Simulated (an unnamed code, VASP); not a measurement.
# As4Se3 (Pnma) in two plane-wave programs, part 2 of 3

One calculation is typed for both programs; each brings its own data sets. How far apart do they land? Of the first pair: The structure shown is the start of the unnamed-code relaxation below; VASP solves that cell, so the two are compared at the walk's first step.

VASP 6.6.1 and the unnamed code.

So far: The starting structure; the unnamed code: relaxation, PBE.

## 3. VASP: single point, PBE, start cell, pair 1

Level of this step: PBE; plane waves and PAW (As, Se) (VASP).

The same cell, functional, mesh and smearing now go to VASP, with its own data sets.

Lines of VASP's logs that name or quote its potential files are left out.

Contents of INCAR:

```
SYSTEM = As4Se3
PREC = Accurate
ENCUT = 400
EDIFF = 1E-06
NELM = 120
ISMEAR = -1
SIGMA = 0.01
LREAL = .FALSE.
ALGO = Normal
GGA = PE
NBANDS = 96
LORBIT = 11
LWAVE = .FALSE.
LCHARG = .FALSE.
ISIF = 2
LASPH = .TRUE.
GGA_COMPAT = .FALSE.
EFERMI = MIDGAP
KPAR = 4
```

Contents of POSCAR:

```
As4Se3
1.0
    9.7960460000      0.0000000000      0.0000000000
    0.0000000000      8.3556910000      0.0000000000
    0.0000000000      0.0000000000     10.6872140000
As Se
16 12
Direct
    0.0139366434      0.2500000599      0.0820778923
    0.5139366434      0.2500000599      0.4179221077
    0.9860633566      0.7500000599      0.9179221077
    0.4860633566      0.7500000599      0.5820778923
    0.1682406095      0.2500000599      0.5625245270
    0.6682406095      0.2500000599      0.9374754730
    0.8317593905      0.7500000599      0.4374754730
    0.3317593905      0.7500000599      0.0625245270
    0.3529811671      0.1008152109      0.2814346190
    0.8529811671      0.3991849089      0.2185653810
    0.6470188329      0.6008152108      0.7185653810
    0.1470188329      0.8991849089      0.7814346190
    0.6470188329      0.8991849089      0.7185653810
    0.1470188329      0.6008152108      0.7814346190
    0.3529811671      0.3991849089      0.2814346190
    0.8529811671      0.1008152109      0.2185653810
    0.1704660227      0.0350884505      0.4156498831
    0.6704660227      0.4649116692      0.0843501169
    0.8295339773      0.5350884505      0.5843501169
    0.3295339773      0.9649116692      0.9156498831
    0.8295339773      0.9649116692      0.5843501169
    0.3295339773      0.5350884505      0.9156498831
    0.1704660227      0.4649116692      0.4156498831
    0.6704660227      0.0350884505      0.0843501169
    0.4050640432      0.2500000599      0.6145427377
    0.9050640432      0.2500000599      0.8854572623
    0.5949359568      0.7500000599      0.3854572623
    0.0949359568      0.7500000599      0.1145427377
```

Contents of KPOINTS:

```
Automatic mesh
0
Gamma
3 4 3
0 0 0
```

PAW data sets: As and Se (PBE family, release 64).

Started as:

```bash
$ mpirun -np 4 vasp_std
```

Numbers of over 12 decimals in the logs are rounded to 6 here.

Log:

```text
[banner, memory and clock lines left out]
running    4 mpi-ranks, on    1 nodes
 distrk:  each k-point on    1 cores,    4 groups
 distr:  one band on    1 cores,    1 groups

 POSCAR found type information on POSCAR AsSe
 POSCAR found :  2 types and      28 ions
|                                                                             |
|               ----> ADVICE to this user running VASP <----                  |
|                                                                             |
|     You have a (more or less) 'large supercell' and for larger cells it     |
|     might be more efficient to use real-space projection operators.         |
|     Therefore, try LREAL= Auto in the INCAR file.                           |
|     Mind: For very accurate calculation, you might also keep the            |
|     reciprocal projection scheme (i.e. LREAL=.FALSE.).                      |
|                                                                             |

 LDA part: xc-table for (Slater+PW92), standard interpolation
 POSCAR, INCAR and KPOINTS ok, starting setup
 FFT: planning ... GRIDC
 FFT: planning ... GRID_SOFT
 FFT: planning ... GRID
 WAVECAR not read
 entering main loop
       N       E                     dE             d eps       ncg     rms          rms(c)
DAV:   1     0.762565051684E+03    0.76257E+03   -0.50485E+04  2304   0.105E+03
DAV:   2    -0.377820358562E+02   -0.80035E+03   -0.77350E+03  2864   0.196E+02
DAV:   3    -0.117508602316E+03   -0.79727E+02   -0.78865E+02  2632   0.665E+01
DAV:   4    -0.120205398199E+03   -0.26968E+01   -0.26796E+01  3208   0.118E+01
DAV:   5    -0.120252743989E+03   -0.47346E-01   -0.47278E-01  2872   0.172E+00    0.160E+01
DAV:   6    -0.119177461495E+03    0.10753E+01   -0.14578E+00  2960   0.284E+00    0.962E+00
DAV:   7    -0.118931255350E+03    0.24621E+00   -0.12787E+00  2736   0.256E+00    0.123E+00
DAV:   8    -0.118917257141E+03    0.13998E-01   -0.12501E-01  2848   0.100E+00    0.498E-01
DAV:   9    -0.118921634022E+03   -0.43769E-02   -0.30757E-02  2704   0.394E-01    0.245E-01
DAV:  10    -0.118922059546E+03   -0.42552E-03   -0.31513E-03  3168   0.155E-01    0.138E-01
DAV:  11    -0.118922768048E+03   -0.70850E-03   -0.13445E-03  2664   0.101E-01    0.408E-02
DAV:  12    -0.118922807681E+03   -0.39633E-04   -0.23655E-04  3328   0.325E-02    0.301E-02
DAV:  13    -0.118922848126E+03   -0.40446E-04   -0.51231E-05  2728   0.194E-02    0.136E-02
DAV:  14    -0.118922860123E+03   -0.11997E-04   -0.15418E-05  2712   0.104E-02    0.834E-03
DAV:  15    -0.118922859284E+03    0.83867E-06   -0.39629E-06  2536   0.600E-03
   1 F= -.11892286E+03 E0= -.11892286E+03  d E =0.000000E+00
```

From OUTCAR (step 3):

```text
ion  position               nearest neighbor table
   1  0.014  0.250  0.082-  26 2.36  10 2.48  16 2.48
   2  0.514  0.250  0.418-  25 2.36  15 2.48   9 2.48
   3  0.986  0.750  0.918-  28 2.36  12 2.48  14 2.48
   4  0.486  0.750  0.582-  27 2.36  13 2.48  11 2.48
   5  0.168  0.250  0.563-  23 2.39  17 2.39  25 2.39
   6  0.668  0.250  0.937-  18 2.39  24 2.39  26 2.39
   7  0.832  0.750  0.437-  21 2.39  19 2.39  27 2.39
   8  0.332  0.750  0.063-  20 2.39  22 2.39  28 2.39
   9  0.353  0.101  0.281-  17 2.36   2 2.48  15 2.49
  10  0.853  0.399  0.219-  18 2.36   1 2.48  16 2.49
  11  0.647  0.601  0.719-  19 2.36   4 2.48  13 2.49
  12  0.147  0.899  0.781-  20 2.36   3 2.48  14 2.49
  13  0.647  0.899  0.719-  21 2.36   4 2.48  11 2.49
  14  0.147  0.601  0.781-  22 2.36   3 2.48  12 2.49
  15  0.353  0.399  0.281-  23 2.36   2 2.48   9 2.49
  16  0.853  0.101  0.219-  24 2.36   1 2.48  10 2.49
  17  0.170  0.035  0.416-   9 2.36   5 2.39
  18  0.670  0.465  0.084-  10 2.36   6 2.39
  19  0.830  0.535  0.584-  11 2.36   7 2.39
  20  0.330  0.965  0.916-  12 2.36   8 2.39
  21  0.830  0.965  0.584-  13 2.36   7 2.39
  22  0.330  0.535  0.916-  14 2.36   8 2.39
  23  0.170  0.465  0.416-  15 2.36   5 2.39
  24  0.670  0.035  0.084-  16 2.36   6 2.39
  25  0.405  0.250  0.615-   2 2.36   5 2.39
  26  0.905  0.250  0.885-   1 2.36   6 2.39
  27  0.595  0.750  0.385-   4 2.36   7 2.39
  28  0.095  0.750  0.115-   3 2.36   8 2.39

  LATTYP: Found a simple orthorhombic cell.
 ALAT       =     8.3556910000
 B/A-ratio  =     1.1723801179
 C/A-ratio  =     1.2790341337

 Subroutine GETGRP returns: Found  8 space group operations
 (whereof  2 operations were pure point group operations)

The static configuration has the point symmetry S_2 .
 The point group associated with its full space group is D_2h.

 Found     12 irreducible k-points:

   k-points           NKPTS =     12   k-points in BZ     NKDIM =     12   number of bands    NBANDS=     96

   dimension x,y,z NGX =    64 NGY =   56 NGZ =   70
   dimension x,y,z NGXF=   128 NGYF=  112 NGZF=  140

   ENCUT  =  400.0 eV  29.40 Ry    5.42 a.u.  15.97 13.63 17.43*2*pi/ulx,y,z

   NELECT =     152.0000    total number of electrons

 k-points in reciprocal lattice and weights: Automatic mesh
   0.00000000  0.00000000  0.00000000       0.028
   0.33333333  0.00000000  0.00000000       0.056
   0.00000000  0.25000000  0.00000000       0.056
   0.33333333  0.25000000  0.00000000       0.111
   0.00000000  0.50000000  0.00000000       0.028
   0.33333333  0.50000000  0.00000000       0.056
   0.00000000  0.00000000  0.33333333       0.056
   0.33333333  0.00000000  0.33333333       0.111
   0.00000000  0.25000000  0.33333333       0.111
   0.33333333  0.25000000  0.33333333       0.222
   0.00000000  0.50000000  0.33333333       0.056
   0.33333333  0.50000000  0.33333333       0.111

 average (electrostatic) potential at core
       1 -53.0678       2 -53.0678       3 -53.0678       4 -53.0678       5 -53.6856
       6 -53.6856       7 -53.6856       8 -53.6856       9 -53.0509      10 -53.0509
      11 -53.0509      12 -53.0509      13 -53.0509      14 -53.0509      15 -53.0509
      16 -53.0509      17 -56.6976      18 -56.6976      19 -56.6976      20 -56.6976
      21 -56.6976      22 -56.6976      23 -56.6976      24 -56.6976      25 -56.7054
      26 -56.7054      27 -56.7054      28 -56.7054

 E-fermi :   2.1141

 k-point     1 :       0.0000    0.0000    0.0000
  band No.  band energies     occupation
    ...
     72       0.7670      2.00000
     73       0.8335      2.00000
     74       1.0052      2.00000
     75       1.0281      2.00000
     76       1.3310      2.00000
     77       2.8971      0.00000
     78       3.3983      0.00000
     79       3.4699      0.00000
     80       3.5138      0.00000
     81       3.5204      0.00000
    ...

 k-point     2 :       0.3333    0.0000    0.0000
  band No.  band energies     occupation
    ...
     72       0.7340      2.00000
     73       0.8385      2.00000
     74       0.9412      2.00000
     75       1.1342      2.00000
     76       1.2855      2.00000
     77       3.0713      0.00000
     78       3.2166      0.00000
     79       3.5342      0.00000
     80       3.5911      0.00000
     81       3.6687      0.00000
    ...

 k-point     3 :       0.0000    0.2500    0.0000
  band No.  band energies     occupation
    ...
     72       0.7675      2.00000
     73       0.9208      2.00000
     74       0.9222      2.00000
     75       0.9613      2.00000
     76       1.2405      2.00000
     77       2.9740      0.00000
     78       3.3628      0.00000
     79       3.3849      0.00000
     80       3.4499      0.00000
     81       3.4953      0.00000
    ...

  Total        9.3716677      8.7109955      9.9620759      0.0000000      0.0000000      0.0000000
  in kB       17.1644452     15.9544074     18.2457928      0.0000000      0.0000000      0.0000000
  external PRESSURE =      17.1215485 kB  Pullay stress =       0.0000000 kB

  energy-cutoff  :      400.00
  volume of cell :      874.78
      direct lattice vectors                 reciprocal lattice vectors
     9.796046000  0.000000000  0.000000000     0.102082003  0.000000000  0.000000000
     0.000000000  8.355691000  0.000000000     0.000000000  0.119678911  0.000000000
     0.000000000  0.000000000 10.687214000     0.000000000  0.000000000  0.093569755

 POSITION                                       TOTAL-FORCE (eV/Angst)
 -----------------------------------------------------------------------------------
      0.13652      2.08892      0.87718         0.349059      0.000000      0.006733
      5.03455      2.08892      4.46642         0.349059     -0.000000     -0.006733
      9.65952      6.26677      9.81003        -0.349059      0.000000     -0.006733
      4.76150      6.26677      6.22079        -0.349059     -0.000000      0.006733
      1.64809      2.08892      6.01182        -0.258086      0.000000      0.292940
      6.54612      2.08892     10.01900        -0.258086      0.000000     -0.292940
      8.14795      6.26677      4.67539         0.258086      0.000000     -0.292940
      3.24993      6.26677      0.66821         0.258086      0.000000      0.292940
      3.45782      0.84238      3.00775         0.086022     -0.238329     -0.298427
      8.35584      3.33547      2.33585         0.086022      0.238329      0.298427
      6.33823      5.02023      7.67946        -0.086022     -0.238329      0.298427
      1.44020      7.51331      8.35136        -0.086022      0.238329     -0.298427
      6.33823      7.51331      7.67946        -0.086022      0.238329      0.298427
      1.44020      5.02023      8.35136        -0.086022     -0.238329     -0.298427
      3.45782      3.33547      3.00775         0.086022      0.238329     -0.298427
      8.35584      0.84238      2.33585         0.086022     -0.238329      0.298427
      1.66989      0.29319      4.44214        -0.208696     -0.269080     -0.001971
      6.56792      3.88466      0.90147        -0.208696      0.269080      0.001971
      8.12615      4.47103      6.24507         0.208696     -0.269080      0.001971
      3.22813      8.06250      9.78575         0.208696      0.269080     -0.001971
      8.12615      8.06250      6.24507         0.208696      0.269080      0.001971
      3.22813      4.47103      9.78575         0.208696     -0.269080     -0.001971
      1.66989      3.88466      4.44214        -0.208696      0.269080     -0.001971
      6.56792      0.29319      0.90147        -0.208696     -0.269080      0.001971
      3.96803      2.08892      6.56775         0.153320      0.000000      0.287052
      8.86605      2.08892      9.46307         0.153320      0.000000     -0.287052
      5.82802      6.26677      4.11946        -0.153320      0.000000     -0.287052
      0.93000      6.26677      1.22414        -0.153320      0.000000      0.287052
 -----------------------------------------------------------------------------------
    total drift:                               -0.001172     -0.002160     -0.000000

  FREE ENERGIE OF THE ION-ELECTRON SYSTEM (eV)
  ---------------------------------------------------
  free  energy   TOTEN  =      -118.9228592844 eV

  energy  without entropy=     -118.9228592844  energy(sigma->0) =     -118.92285928

 total charge
# of ion       s       p       d       tot
------------------------------------------
    1        1.301   1.358   0.051   2.710
    2        1.301   1.358   0.051   2.710
    3        1.301   1.358   0.051   2.710
    4        1.301   1.358   0.051   2.710
    5        1.298   1.320   0.070   2.688
    6        1.298   1.320   0.070   2.688
    7        1.298   1.320   0.070   2.688
    8        1.298   1.320   0.070   2.688
    9        1.301   1.360   0.051   2.713
   10        1.301   1.360   0.051   2.713
   11        1.301   1.360   0.051   2.713
   12        1.301   1.360   0.051   2.713
   13        1.301   1.360   0.051   2.713
   14        1.301   1.360   0.051   2.713
   15        1.301   1.360   0.051   2.713
   16        1.301   1.360   0.051   2.713
   17        1.485   2.293   0.042   3.820
   18        1.485   2.293   0.042   3.820
   19        1.485   2.293   0.042   3.820
   20        1.485   2.293   0.042   3.820
   21        1.485   2.293   0.042   3.820
   22        1.485   2.293   0.042   3.820
   23        1.485   2.293   0.042   3.820
   24        1.485   2.293   0.042   3.820
   25        1.485   2.291   0.042   3.818
   26        1.485   2.291   0.042   3.818
   27        1.485   2.291   0.042   3.818
   28        1.485   2.291   0.042   3.818
--------------------------------------------------
tot         38.627  49.104   1.388  89.119

[... 3 further parts left out ...]
```

The run ends at a pressure of 1.71 GPa, with forces up to 0.39 eV/Å.

## 4. Comparison

Known differences besides the potentials themselves: the data sets hold 432 valence electrons in the unnamed code (on its default PAW (the set named soft_2) files) and 152 in VASP; the cutoff is 420 eV in the unnamed code and 400 eV in VASP. Total energies have different zeros and are not compared.

Forces on 10 of the 28 atoms, those with the largest forces and the largest differences (eV/Å; atoms numbered as in POSCAR):

```csv
atom,"unnamed code x, y, z","VASP x, y, z"
As1,"0.275, 0.000, 0.009","0.349, 0.000, 0.007"
As2,"0.275, 0.000, -0.009","0.349, 0.000, -0.007"
As3,"-0.275, 0.000, -0.009","-0.349, 0.000, -0.007"
As10,"0.074, 0.191, 0.244","0.086, 0.238, 0.298"
As11,"-0.074, -0.191, 0.244","-0.086, -0.238, 0.298"
As12,"-0.074, 0.191, -0.244","-0.086, 0.238, -0.298"
As13,"-0.074, 0.191, 0.244","-0.086, 0.238, 0.298"
As14,"-0.074, -0.191, -0.244","-0.086, -0.238, -0.298"
As15,"0.074, 0.191, -0.244","0.086, 0.238, -0.298"
As16,"0.074, -0.191, 0.244","0.086, -0.238, 0.298"
```

The forces differ by 37 meV/Å r.m.s., which is 17.5 % of the r.m.s. force of 0.209 eV/Å (both taken over all components).

## 5. The unnamed code: relaxation, PBE

This run makes the geometry at which the two programs are then compared. The cell compared in this pair holds 988.00 Å³, against 874.78 Å³ for the pair before.

The structure compared here is the end of the unnamed-code relaxation.

This is the run of step 2 again, met here at its other cell.

(Continued in part 3 of 3.)

[Lines on the potential files, build, host, timing and source positions are cut from VASP's logs without a mark.]

[Logs are printed without paths, hosts, clocks, repeated set-up lines and the standing remarks that a program may print on its own settings, such as how far it seeks lower states.]

[Hosts, paths, dates, database ids (printed as entryN), source tags and the programs' standing remarks are cut or masked in the printed files.]

[VASP runs that did not converge can be left out without a line of their own.]
